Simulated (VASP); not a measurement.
# SrZn2Sb2 (P-3m1) in VASP: single point with PBEsol

Aim: the single point of SrZn2Sb2 with PBEsol.

Program: VASP 6.6.1. These are calculated values, not measurements. Logs are shortened: lines on timing, memory, paths and dates and some standing lists are left out, and cuts for length are marked.

## Step 1: The cell of the first run

Symmetry: P-3m1, No. 164, trigonal system. The conventional cell has a = 4.500 Å, b = 4.500 Å, c = 7.716 Å, α = 90.00°, β = 90.00°, γ = 120.00°. Within 4.6 Å of Sr (site symmetry -3m) lie 6 Sb at 3.32 Å and 6 Zn at 3.85 Å and 6 Sr at 4.50 Å. Within 3.6 Å of Zn (site symmetry 3m) lie 4 Sb at 2.71 to 2.80 Å and 3 Zn at 3.29 Å. Within 3.6 Å of Sb (site symmetry 3m) lie 4 Zn at 2.71 to 2.80 Å and 3 Sr at 3.32 Å.

## Step 2: Single point, PBEsol

File INCAR:

```
SYSTEM = SrZn2Sb2
ALGO = Normal ; EDIFF = 1E-6
ENCUT = 500 ; GGA = PS
GGA_COMPAT = .FALSE. ; ISIF = 2
ISMEAR = 1 ; LASPH = .TRUE.
LCHARG = .TRUE. ; LELF = .TRUE.
LREAL = .FALSE. ; LVHAR = .TRUE.
LWAVE = .FALSE. ; NBANDS = 30
NELM = 120 ; PREC = Accurate
SIGMA = 0.1
```

File KPOINTS:

```
k-points
0
G
  5 5 3
  0 0 0
```

File POSCAR:

```
SrZn2Sb2
1.0
    4.5000000000      0.0000000000      0.0000000000
   -2.2500000000      3.8971143200      0.0000000000
    0.0000000000      0.0000000000      7.7160000000
Sr Zn Sb
1 2 2
Direct
    0.0000000000      0.0000000000      0.0000000000
    0.3333333333      0.6666666667      0.6311000000
    0.6666666667      0.3333333333      0.3689000000
    0.3333333333      0.6666666667      0.2688000000
    0.6666666667      0.3333333333      0.7312000000
```

Potentials or basis: VASP PAW PBE potentials, release 64 (Sr_sv, Zn, Sb).

Run with:

```
$ cat potpaw_PBE.64/Sr_sv/POTCAR potpaw_PBE.64/Zn/POTCAR potpaw_PBE.64/Sb/POTCAR > POTCAR
$ mpirun -np 1 vasp_std > vasp.out
```

OUTCAR:

```text
SYSTEM = SrZn2Sb2
   EDIFF = 1E-6
   ENCUT = 500
   GGA = PS
   ISIF = 2
   ISMEAR = 1
   LASPH = .TRUE.
   LREAL = .FALSE.
   NELM = 120
   PREC = Accurate

 ion  position               nearest neighbor table
   1  0.000  0.000  0.000-   4 3.32   5 3.32   5 3.32   4 3.32   5 3.32   4 3.32   2 3.85   3 3.85
                             2 3.85   3 3.85   3 3.85   2 3.85
   2  0.333  0.667  0.631-   5 2.71   5 2.71   5 2.71   4 2.80   1 3.85   1 3.85   1 3.85
   3  0.667  0.333  0.369-   4 2.71   4 2.71   4 2.71   5 2.80   1 3.85   1 3.85   1 3.85
   4  0.333  0.667  0.269-   3 2.71   3 2.71   3 2.71   2 2.80   1 3.32   1 3.32   1 3.32
   5  0.667  0.333  0.731-   2 2.71   2 2.71   2 2.71   3 2.80   1 3.32   1 3.32   1 3.32

  LATTYP: Found a hexagonal cell.
 ALAT       =     4.5000000000
 C/A-ratio  =     1.7146666667

  Lattice vectors:

 A1 = (   4.5000000000,   0.0000000000,   0.0000000000)
 A2 = (  -2.2500000000,   3.8971143200,   0.0000000000)
 A3 = (   0.0000000000,   0.0000000000,   7.7160000000)

Analysis of symmetry for initial positions (statically):
=====================================================================
 Subroutine PRICEL returns:
 Original cell was already a primitive cell.

 Routine SETGRP: Setting up the symmetry group for a
 hexagonal supercell.

 Subroutine GETGRP returns: Found 12 space group operations
 (whereof 12 operations were pure point group operations)
 out of a pool of 24 trial point group operations.

The static configuration has the point symmetry D_3d.

Analysis of symmetry for dynamics (positions and initial velocities):
=====================================================================
 Subroutine PRICEL returns:
 Original cell was already a primitive cell.

 Routine SETGRP: Setting up the symmetry group for a
 hexagonal supercell.

 Subroutine GETGRP returns: Found 12 space group operations
 (whereof 12 operations were pure point group operations)
 out of a pool of 24 trial point group operations.

The dynamic configuration has the point symmetry D_3d.

 Subroutine INISYM returns: Found 12 space group operations
 (whereof 12 operations are pure point group operations),
 and found     1 'primitive' translations

----------------------------------------------------------------------------------------

                                     Primitive cell

  volume of cell :     135.3156

  direct lattice vectors                    reciprocal lattice vectors
     4.500000000  0.000000000  0.000000000     0.222222222  0.128300060  0.000000000
    -2.250000000  3.897114320  0.000000000     0.000000000  0.256600119  0.000000000
     0.000000000  0.000000000  7.716000000     0.000000000  0.000000000  0.129600829

  length of vectors
     4.500000000  4.500000003  7.716000000     0.256600120  0.256600119  0.129600829

  position of ions in fractional coordinates (direct lattice)
     0.000000000  0.000000000  0.000000000
     0.333333333  0.666666667  0.631100000
     0.666666667  0.333333333  0.368900000
     0.333333333  0.666666667  0.268800000
     0.666666667  0.333333333  0.731200000

  ion indices of the primitive-cell ions
   primitive index   ion index
                 1           1
                 2           2
                 3           3
                 4           4
                 5           5

----------------------------------------------------------------------------------------

 KPOINTS: k-points

Automatic generation of k-mesh.
 Grid dimensions read from file:
 generate k-points for:    5    5    3

 Generating k-lattice:

  Cartesian coordinates                     Fractional coordinates (reciprocal lattice)
     0.044444444  0.025660012  0.000000000     0.200000000  0.000000000  0.000000000
     0.000000000  0.051320024  0.000000000     0.000000000  0.200000000  0.000000000
     0.000000000  0.000000000  0.043200276     0.000000000  0.000000000  0.333333333

  Length of vectors
     0.051320024  0.051320024  0.043200276

  Shift w.r.t. Gamma in fractional coordinates (k-lattice)
     0.000000000  0.000000000  0.000000000

 Subroutine IBZKPT returns following result:
 ===========================================

 Found     12 irreducible k-points:

 Following reciprocal coordinates:
            Coordinates               Weight
  0.000000  0.000000  0.000000      1.000000
  0.200000 -0.000000  0.000000      6.000000
  0.400000 -0.000000  0.000000      6.000000
  0.200000  0.200000  0.000000      6.000000
  0.400000  0.200000  0.000000      6.000000
  0.000000  0.000000  0.333333      2.000000
  0.200000 -0.000000  0.333333      6.000000
  0.000000  0.200000  0.333333      6.000000
  0.400000 -0.000000  0.333333      6.000000
  0.000000  0.400000  0.333333      6.000000
  0.200000  0.200000  0.333333     12.000000
  0.400000  0.200000  0.333333     12.000000
   k-points           NKPTS =     12   k-points in BZ     NKDIM =     12   number of bands    NBANDS=     30
   number of dos      NEDOS =    301   number of ions     NIONS =      5
   total plane-waves  NPLWV =  72576
   dimension x,y,z NGX =    36 NGY =   36 NGZ =   56
   dimension x,y,z NGXF=    72 NGYF=   72 NGZF=  112
   ions per type =               1   2   2
   NGX,Y,Z   is equivalent  to a cutoff of  13.30, 13.30, 12.07 a.u.
   NGXF,Y,Z  is equivalent  to a cutoff of  26.60, 26.60, 24.13 a.u.
 SYSTEM =  SrZn2Sb2
   PREC   = accura    normal or accurate (medium, high low for compatibility)
   ISTART =      0    job   : 0-new  1-cont  2-samecut
   ICHARG =      2    charge: 1-file 2-atom 10-const
   ISPIN  =      1    spin polarized calculation?
   LNONCOLLINEAR =      F non collinear calculations
   LSORBIT =      F    spin-orbit coupling
   LASPH  =      T    aspherical Exc in radial PAW
   ENCUT  =  500.0 eV  36.75 Ry    6.06 a.u.   8.20  8.20 14.07*2*pi/ulx,y,z
   NELM   =    120;   NELMIN=  2; NELMDL= -5     # of ELM steps
   EDIFF  = 0.1E-05   stopping-criterion for ELM
   LREAL  =      F    real-space projection
   EDIFFG = 0.1E-04   stopping-criterion for IOM
   NSW    =      0    number of steps for IOM
   IBRION =     -1    ionic relax: 0-MD 1-quasi-New 2-CG
   NFREE  =      0    steps in history (QN), initial steepest desc. (CG)
   ISIF   =      2    stress and relaxation
   ISYM   =      2    0-nonsym 1-usesym 2-fastsym
   POTIM  = 0.5000    time-step for ionic-motion
   TEBEG  =    0.0;   TEEND  =   0.0 temperature during run
   PSTRESS=    0.0 pullay stress
   NELECT =      44.0000    total number of electrons
   NUPDOWN=      -1.0000    fix difference up-down
   EMIN   =  10.00;   EMAX   =-10.00  energy-range for DOS
   EFERMI =   0.00;   METHOD = LEGACY
   ISMEAR =     1;   SIGMA  =   0.10  broadening in eV -4-tet -1-fermi 0-gaus
   EFERMI_NEDOS =   21; number of points for ismear=-14 and -15
   IALGO  =     38    algorithm
   IMIX   =      4    mixing-type and parameters
     AMIX     =   0.40;   BMIX     =  1.00
     AMIX_MAG =   1.60;   BMIX_MAG =  1.00
  volume/ion in A,a.u.               =      27.06       182.63
  Fermi-wavevector in a.u.,A,eV,Ry     =   1.125753  2.127365 17.242932  1.267320
  Thomas-Fermi vector in A             =   2.262432
   LORBIT       =      0    0 simple, 1 ext, 2 COOP (PROOUT), +10 PAW based schemes
   GGA     = PS    functional components
   LHFCALC =     F    Hartree Fock is set to
   AEXX    =    0.0000 exact exchange contribution
   IVDW    =     0    specifies the selected vdW correction
   LEPSILON=     F    determine dielectric tensor
   LRPA    =     F    only Hartree local field effects (RPA)
 non-spin polarized calculation
 Methfessel and Paxton  Order N= 1 SIGMA  =   0.10
  energy-cutoff  :      500.00
  volume of cell :      135.32
 maximum number of plane-waves:      3460
 NGX is ok and might be reduce to    36
   NGX = 17   NGY = 17   NGZ = 29

 number of electron      43.9999998 magnetization

 Free energy of the ion-electron system (eV)
  ---------------------------------------------------
  ext. energy  EPLUGINS =         0.00000000
  ---------------------------------------------------
  free energy    TOTEN  =       -16.39706105 eV

  energy without entropy =      -16.39758481  energy(sigma->0) =      -16.39723564

 E-fermi :   4.0763     XC(G=0):  -9.5272

 val. band max:        3.9930581063   @ k =   0.0000   0.0000   0.3333
 cond. band min:       4.2197744826   @ k =   0.0000   0.0000   0.0000
 fundamental gap:      0.2267163763
 Fermi energy:         4.0762747952

 k-point     1 :       0.0000    0.0000    0.0000
  band No.  band energies     occupation
      1     -31.5306      2.00000
      2     -13.6550      2.00000
      3     -13.5385      2.00000
      4     -13.5385      2.00000
      5      -6.5385      2.00000
      6      -5.4269      2.00000
[... 22 lines left out ...]
     29       7.2598      0.00000
     30       7.7511      0.00000

 k-point     2 :       0.2000   -0.0000    0.0000
  band No.  band energies     occupation
      1     -31.5287      2.00000
      2     -13.6418      2.00000
      3     -13.5834      2.00000
      4     -13.5479      2.00000
      5      -6.2449      2.00000
      6      -5.3195      2.00000
[... 22 lines left out ...]
     29       7.9011      0.00000
     30       8.6795      0.00000

 k-point     3 :       0.4000   -0.0000    0.0000
  band No.  band energies     occupation
      1     -31.5256      2.00000
      2     -13.6551      2.00000
      3     -13.6192      2.00000
      4     -13.5631      2.00000
      5      -5.6008      2.00000
      6      -5.1888      2.00000
[... 22 lines left out ...]
     29       8.9778      0.00000
     30       9.0666      0.00000

 k-point     4 :       0.2000    0.2000    0.0000
  band No.  band energies     occupation
      1     -31.5262      2.00000
      2     -13.6290      2.00000
      3     -13.6245      2.00000
      4     -13.5721      2.00000
      5      -5.7666      2.00000
      6      -5.1894      2.00000
[... 22 lines left out ...]
     29       8.8077      0.00000
     30       9.1277      0.00000

 k-point     5 :       0.4000    0.2000    0.0000
  band No.  band energies     occupation
      1     -31.5247      2.00000
      2     -13.6503      2.00000
      3     -13.6131      2.00000
      4     -13.5940      2.00000
      5      -5.3281      2.00000
      6      -5.1838      2.00000
[... 22 lines left out ...]
     29       8.7910      0.00000
     30       8.8779      0.00000

 k-point     6 :       0.0000    0.0000    0.3333
  band No.  band energies     occupation
      1     -31.5306      2.00000
      2     -13.6558      2.00000
      3     -13.5385      2.00000
      4     -13.5385      2.00000
      5      -6.3747      2.00000
      6      -5.6639      2.00000
[... 22 lines left out ...]
     29       7.6578      0.00000
     30       8.3031      0.00000

 k-point     7 :       0.2000   -0.0000    0.3333
  band No.  band energies     occupation
      1     -31.5287      2.00000
      2     -13.6423      2.00000
      3     -13.5833      2.00000
      4     -13.5479      2.00000
      5      -6.1167      2.00000
      6      -5.4895      2.00000
[... 22 lines left out ...]
     29       7.9794      0.00000
     30       8.0909      0.00000

 k-point     8 :       0.0000    0.2000    0.3333
  band No.  band energies     occupation
      1     -31.5287      2.00000
      2     -13.6423      2.00000
      3     -13.5833      2.00000
      4     -13.5479      2.00000
      5      -6.1310      2.00000
      6      -5.4674      2.00000
[... 22 lines left out ...]
     29       7.5288      0.00000
     30       8.4850      0.00000

 k-point     9 :       0.4000   -0.0000    0.3333
  band No.  band energies     occupation
      1     -31.5256      2.00000
      2     -13.6549      2.00000
      3     -13.6193      2.00000
      4     -13.5631      2.00000
      5      -5.5737      2.00000
      6      -5.2126      2.00000
[... 22 lines left out ...]
     29       8.9264      0.00000
     30       9.5275      0.00000

 k-point    10 :       0.0000    0.4000    0.3333
  band No.  band energies     occupation
      1     -31.5256      2.00000
      2     -13.6549      2.00000
      3     -13.6194      2.00000
      4     -13.5631      2.00000
      5      -5.6298      2.00000
      6      -5.1377      2.00000
[... 22 lines left out ...]
     29       8.7671      0.00000
     30       9.6995      0.00000

 k-point    11 :       0.2000    0.2000    0.3333
  band No.  band energies     occupation
      1     -31.5262      2.00000
      2     -13.6289      2.00000
      3     -13.6247      2.00000
      4     -13.5720      2.00000
      5      -5.7191      2.00000
      6      -5.2373      2.00000
[... 22 lines left out ...]
     29       8.2960      0.00000
     30       9.0341      0.00000

 k-point    12 :       0.4000    0.2000    0.3333
  band No.  band energies     occupation
      1     -31.5247      2.00000
      2     -13.6502      2.00000
      3     -13.6132      2.00000
      4     -13.5939      2.00000
      5      -5.3643      2.00000
      6      -5.1414      2.00000
[... 22 lines left out ...]
     29       8.8251      0.00000
     30       9.5160      0.00000

------------------------ aborting loop because EDIFF is reached ----------------------------------------

  FORCE on cell =-STRESS in cart. coord.  units (eV):
  Direction    XX          YY          ZZ          XY          YZ          ZX
  --------------------------------------------------------------------------------------
  -------------------------------------------------------------------------------------
  Total       -0.3942269     -0.3942269     -1.5704284      0.0000000      0.0000000      0.0000000
  in kB       -4.6677645     -4.6677645    -18.5943432      0.0000000      0.0000000      0.0000000
  external PRESSURE =      -9.3099574 kB  Pullay stress =       0.0000000 kB

 VOLUME and BASIS-vectors are now :
 -----------------------------------------------------------------------------
  energy-cutoff  :      500.00
  volume of cell :      135.32
      direct lattice vectors                 reciprocal lattice vectors
     4.500000000  0.000000000  0.000000000     0.222222222  0.128300060  0.000000000
    -2.250000000  3.897114320  0.000000000     0.000000000  0.256600119  0.000000000
     0.000000000  0.000000000  7.716000000     0.000000000  0.000000000  0.129600829

 POSITION                                       TOTAL-FORCE (eV/Angst)
 -----------------------------------------------------------------------------------
      0.00000      0.00000      0.00000         0.000000      0.000000      0.000000
     -0.00000      2.59808      4.86957        -0.000000      0.000000      0.014724
      2.25000      1.29904      2.84643         0.000000     -0.000000     -0.014724
     -0.00000      2.59808      2.07406        -0.000000     -0.000000      0.160630
      2.25000      1.29904      5.64194         0.000000      0.000000     -0.160630
 -----------------------------------------------------------------------------------
    total drift:                               -0.000000      0.000000      0.000000

  FREE ENERGIE OF THE ION-ELECTRON SYSTEM (eV)
  ---------------------------------------------------
  free  energy   TOTEN  =       -16.3970610508 eV

  energy  without entropy=      -16.3975848145  energy(sigma->0) =      -16.39723564
```

It took 44 s on 1 thread of Intel Xeon (Emerald Rapids), shared host; peak memory 0.27 GiB.

What came out:

| Quantity | Value |
| --- | --- |
| Free energy | -16.3971 eV |
| Pressure | -0.9 GPa |
| Largest force | 0.161 eV/Å |
| Band gap on the k mesh | zero (bands 22 and 23 overlap by 0.32 eV) |

Forces in eV/Å, atoms in the order of the input:
```
Sr   0.000  0.000  0.000
Zn   0.000  0.000  0.015
Zn   0.000  0.000 -0.015
Sb   0.000  0.000  0.161
Sb   0.000  0.000 -0.161
```

Caveat: semilocal functionals underestimate gaps, and a narrow one can read as zero; the PAW data sets were made with another functional, which shifts forces and pressure a little; spin-orbit coupling is left out, which moves the levels of the heavy elements.

The gap in the log of VASP goes by the Fermi energy; the results here count the filled bands.